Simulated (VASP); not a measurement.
# Ti2Ga (P6_3/mmc) in VASP: further runs, part 2 of 2

VASP 6.6.1. Earlier steps stand in the parts before.

### Step 4. Single point, r2SCAN

This run uses another cell than the first one, of 15.98 Å³/atom.

Contents of POSCAR:

```
Ti2Ga
1.0
    4.5070087041      0.0000000000      0.0000000000
   -2.2535043520      3.9031840328      0.0000000000
    0.0000000000      0.0000000000      5.4519585040
Ti Ga
4 2
Direct
    0.3333333333      0.6666666667      0.7500000000
    0.6666666667      0.3333333333      0.2500000000
    0.0000000000      0.0000000000      0.0000000000
    0.0000000000      0.0000000000      0.5000000000
    0.3333333333      0.6666666667      0.2500000000
    0.6666666667      0.3333333333      0.7500000000
```

Contents of INCAR.step1:

```
SYSTEM = Ti2Ga
PREC     = Accurate       ! precision mode
ENCUT    = 550            ! plane-wave cutoff, eV
ISMEAR   = -1             ! smearing method
SIGMA    = 0.1            ! smearing width, eV
LREAL    = .FALSE.        ! projectors in reciprocal space
LASPH    = .TRUE.         ! aspherical terms in the spheres
NELM     = 120            ! most SCF steps
NBANDS   = 46             ! bands
GGA      = PE             ! functional
ALGO     = Normal         ! electronic algorithm
EDIFF    = 1E-5           ! SCF threshold, eV
LWAVE    = .TRUE.         ! write WAVECAR
LCHARG   = .FALSE.        ! write CHGCAR
GGA_COMPAT= .FALSE.
```

Contents of INCAR.step2:

```
SYSTEM = Ti2Ga
PREC     = Accurate       ! precision mode
ENCUT    = 550            ! plane-wave cutoff, eV
EDIFF    = 1E-6           ! SCF threshold, eV
ISMEAR   = -1             ! smearing method
SIGMA    = 0.1            ! smearing width, eV
LREAL    = .FALSE.        ! projectors in reciprocal space
LASPH    = .TRUE.         ! aspherical terms in the spheres
NELM     = 120            ! most SCF steps
ALGO     = Normal         ! electronic algorithm
ISIF     = 2              ! what is computed and relaxed
LWAVE    = .FALSE.        ! write WAVECAR
LCHARG   = .TRUE.         ! write CHGCAR
METAGGA  = R2SCAN         ! meta-GGA
LMIXTAU  = .TRUE.       
LELF     = .TRUE.         ! ELF
LVHAR    = .TRUE.       
NBANDS   = 46             ! bands
ISTART   = 1            
GGA_COMPAT= .FALSE.
```

Contents of KPOINTS:

```
regular mesh
0
G
  8 8 6
  0 0 0
```

Potentials or basis: VASP PAW PBE potentials, release 64 (Ti_sv, Ga_d).

Started as:

```console
$ cat potpaw_PBE.64/Ti_sv/POTCAR potpaw_PBE.64/Ga_d/POTCAR > POTCAR
$ cp INCAR.step1 INCAR
$ mpirun -np 1 vasp_std > vasp.out
$ cp INCAR.step2 INCAR
$ mpirun -np 1 vasp_std > vasp.out
```

OUTCAR:

```text
SYSTEM = Ti2Ga
   PREC = Accurate
   ENCUT = 550
   EDIFF = 1E-6
   ISMEAR = -1
   LREAL = .FALSE.
   LASPH = .TRUE.
   NELM = 120
   ISIF = 2
   METAGGA = R2SCAN
   ISTART = 1

 ion  position               nearest neighbor table
   1  0.333  0.667  0.750-   6 2.60   6 2.60   6 2.60   5 2.73   5 2.73
   2  0.667  0.333  0.250-   5 2.60   5 2.60   5 2.60   6 2.73   6 2.73
   3  0.000  0.000  0.000-   4 2.73   4 2.73
   4  0.000  0.000  0.500-   3 2.73   3 2.73
[... 1387 lines left out ...]
  -------------------------------------------------------------------------------------
  Total        0.2035588      0.2035588      0.1940922      0.0000000      0.0000000     -0.0000000
  in kB        3.4004829      3.4004829      3.2423415      0.0000000      0.0000000     -0.0000000
  external PRESSURE =       3.3477691 kB  Pullay stress =       0.0000000 kB

 VOLUME and BASIS-vectors are now :
 -----------------------------------------------------------------------------
  energy-cutoff  :      550.00
  volume of cell :       95.91
      direct lattice vectors                 reciprocal lattice vectors
     4.507008704  0.000000000  0.000000000     0.221876652  0.128100545  0.000000000
    -2.253504352  3.903184033  0.000000000     0.000000000  0.256201089  0.000000000
     0.000000000  0.000000000  5.451958504     0.000000000  0.000000000  0.183420325

 POSITION                                       TOTAL-FORCE (eV/Angst)
 -----------------------------------------------------------------------------------
     -0.00000      2.60212      4.08897        -0.000000      0.000000     -0.000000
      2.25350      1.30106      1.36299         0.000000      0.000000     -0.000000
      0.00000      0.00000      0.00000         0.000000      0.000000     -0.000000
      0.00000      0.00000      2.72598        -0.000000      0.000000     -0.000000
     -0.00000      2.60212      1.36299         0.000000      0.000000     -0.000000
      2.25350      1.30106      4.08897         0.000000      0.000000      0.000000
 -----------------------------------------------------------------------------------
    total drift:                               -0.000000      0.000000     -0.000000

  FREE ENERGIE OF THE ION-ELECTRON SYSTEM (eV)
  ---------------------------------------------------
  free  energy   TOTEN  =       -77.5557251879 eV

  energy  without entropy=      -77.3562586440  energy(sigma->0) =      -77.45599192
```

OUTCAR.step1:

```text
SYSTEM = Ti2Ga
   PREC = Accurate
   ENCUT = 550
   ISMEAR = -1
   LREAL = .FALSE.
   LASPH = .TRUE.
[... 1415 lines left out ...]
      0.00000      0.00000      2.72598         0.000000      0.000000      0.000000
     -0.00000      2.60212      1.36299        -0.000000     -0.000000     -0.000000
      2.25350      1.30106      4.08897         0.000000     -0.000000     -0.000000
 -----------------------------------------------------------------------------------
    total drift:                               -0.000000      0.000000     -0.000000

  FREE ENERGIE OF THE ION-ELECTRON SYSTEM (eV)
  ---------------------------------------------------
  free  energy   TOTEN  =       -39.6639816533 eV

  energy  without entropy=      -39.4401487293  energy(sigma->0) =      -39.55206519
```

OSZICAR.step1:

```text
N       E                     dE             d eps       ncg     rms          rms(c)
DAV:   1     0.902666306555E+03    0.90267E+03   -0.37098E+04  3746   0.260E+03
DAV:   2     0.981190960781E+02   -0.80455E+03   -0.78910E+03  3680   0.690E+02
DAV:   3    -0.276055308659E+02   -0.12572E+03   -0.12208E+03  4850   0.219E+02
DAV:   4    -0.440607672080E+02   -0.16455E+02   -0.16167E+02  5664   0.663E+01
DAV:   5    -0.450537142942E+02   -0.99295E+00   -0.99068E+00  5536   0.140E+01    0.186E+01
DAV:   6    -0.396132105132E+02    0.54405E+01   -0.29907E+01  4936   0.324E+01    0.378E+00
DAV:   7    -0.396584492409E+02   -0.45239E-01   -0.22555E+00  5292   0.104E+01    0.314E+00
DAV:   8    -0.396898653328E+02   -0.31416E-01   -0.56303E-01  5456   0.691E+00    0.274E+00
DAV:   9    -0.396615346299E+02    0.28331E-01   -0.42343E-01  4902   0.458E+00    0.842E-01
DAV:  10    -0.396625083776E+02   -0.97375E-03   -0.57653E-02  5064   0.214E+00    0.210E-01
DAV:  11    -0.396638230345E+02   -0.13147E-02   -0.99949E-03  5324   0.671E-01    0.835E-02
DAV:  12    -0.396639906573E+02   -0.16762E-03   -0.68828E-04  5236   0.183E-01    0.301E-02
DAV:  13    -0.396639778044E+02    0.12853E-04   -0.84738E-05  4694   0.693E-02    0.187E-02
DAV:  14    -0.396639816533E+02   -0.38490E-05   -0.19643E-05  3236   0.373E-02
   1 F= -.39663982E+02 E0= -.39552065E+02  d E =-.223833E+00
```

It took 29 min on 1 thread of Oxide Virtual Turin-like, shared host; peak memory 0.3 GiB.

Results:

| Quantity | Value |
| --- | --- |
| Free energy | -77.5557 eV |
| Pressure | 0.3 GPa |
| Band gap on the k mesh | zero (bands 37 and 38 overlap by 0.99 eV) |

Caveat: the PAW data sets were made with another functional, which shifts forces and pressure a little.

### Step 5. Single point, r2SCAN

This run uses another cell than the first one, of 15.03 Å³/atom.

POSCAR, as its differences from that of step 4:

```diff
@@ -2,5 +2,5 @@
 1.0
-    4.5070087041      0.0000000000      0.0000000000
-   -2.2535043520      3.9031840328      0.0000000000
-    0.0000000000      0.0000000000      5.4519585040
+    4.4150031202      0.0000000000      0.0000000000
+   -2.2075015601      3.8235048599      0.0000000000
+    0.0000000000      0.0000000000      5.3406628200
 Ti Ga
```

Contents of INCAR.step1:

```
ALGO = Normal
EDIFF = 1E-5
ENCUT = 550
GGA = PE
GGA_COMPAT = F
ISMEAR = -1
LASPH = T
LCHARG = F
LREAL = F
LWAVE = T
NBANDS = 46
NELM = 120
PREC = Accurate
SIGMA = 0.1
```

Contents of INCAR.step2:

```
ALGO = Normal
EDIFF = 1E-6
ENCUT = 550
GGA_COMPAT = F
ISIF = 2
ISMEAR = -1
ISTART = 1
LASPH = T
LCHARG = F
LMIXTAU = T
LREAL = F
LWAVE = F
METAGGA = R2SCAN
NBANDS = 46
NELM = 120
PREC = Accurate
SIGMA = 0.1
```

Contents of KPOINTS:

```
k-points
0
Gamma
  9 9 6
```

Started as:

```console
$ cat potpaw_PBE.64/Ti_sv/POTCAR potpaw_PBE.64/Ga_d/POTCAR > POTCAR
$ cp INCAR.step1 INCAR
$ mpirun -np 1 vasp_std > vasp.out
$ cp INCAR.step2 INCAR
$ mpirun -np 1 vasp_std > vasp.out
```

Run time: 28 min. Hardware: 1 thread of Oxide Virtual Turin-like, shared host; peak memory 0.31 GiB.

The run converged. Its results:

* Free energy: -77.3862 eV
* Pressure: 9.4 GPa
* Band gap on the k mesh: zero (bands 37 and 38 overlap by 0.94 eV)

Stress tensor (GPa, compression positive):
```
9.79 0.00 0.00
0.00 9.79 0.00
0.00 0.00 8.70
```

Levels at points of the mesh, in eV from the Fermi level:
```
           k point  band 36  band 37  band 38  band 39  band 40  band 41
(0.00, 0.00, 0.00)    -0.98    -0.72    -0.72     1.73     1.73     2.07
(0.00, 0.00, 0.50)    -0.48    -0.48    -0.48     1.58     1.58     2.69
```

Caveat: the cell stands under pressure; the PAW data sets were made with another functional, which shifts forces and pressure a little.

### Step 6. Summary

```tsv
cell	k mesh	gap on the mesh (eV)	pressure (GPa)
a = 4.446, b = 4.446, c = 5.378 Å, angles 90.0, 90.0, 120.0°, 6 atoms	9 × 9 × 6	none	6.1
a = 4.477, b = 4.477, c = 5.415 Å, angles 90.0, 90.0, 120.0°, 6 atoms	9 × 9 × 6	none	3.1
a = 4.507, b = 4.507, c = 5.452 Å, angles 90.0, 90.0, 120.0°, 6 atoms	8 × 8 × 6	none	0.3
a = 4.415, b = 4.415, c = 5.341 Å, angles 90.0, 90.0, 120.0°, 6 atoms	9 × 9 × 6	none	9.4
```

Alike in all rows: task single point; level r2SCAN; potentials or basis VASP PAW PBE potentials, release 64 (Ti_sv, Ga_d); no spin polarisation; cutoff (eV) 550; smearing fermi-dirac 0.1 eV.

Caveats: the PAW data sets were made with another functional, which shifts forces and pressure a little; the cell stands under pressure (at least some runs).

Absolute energies hang on the potentials; compare differences alone.
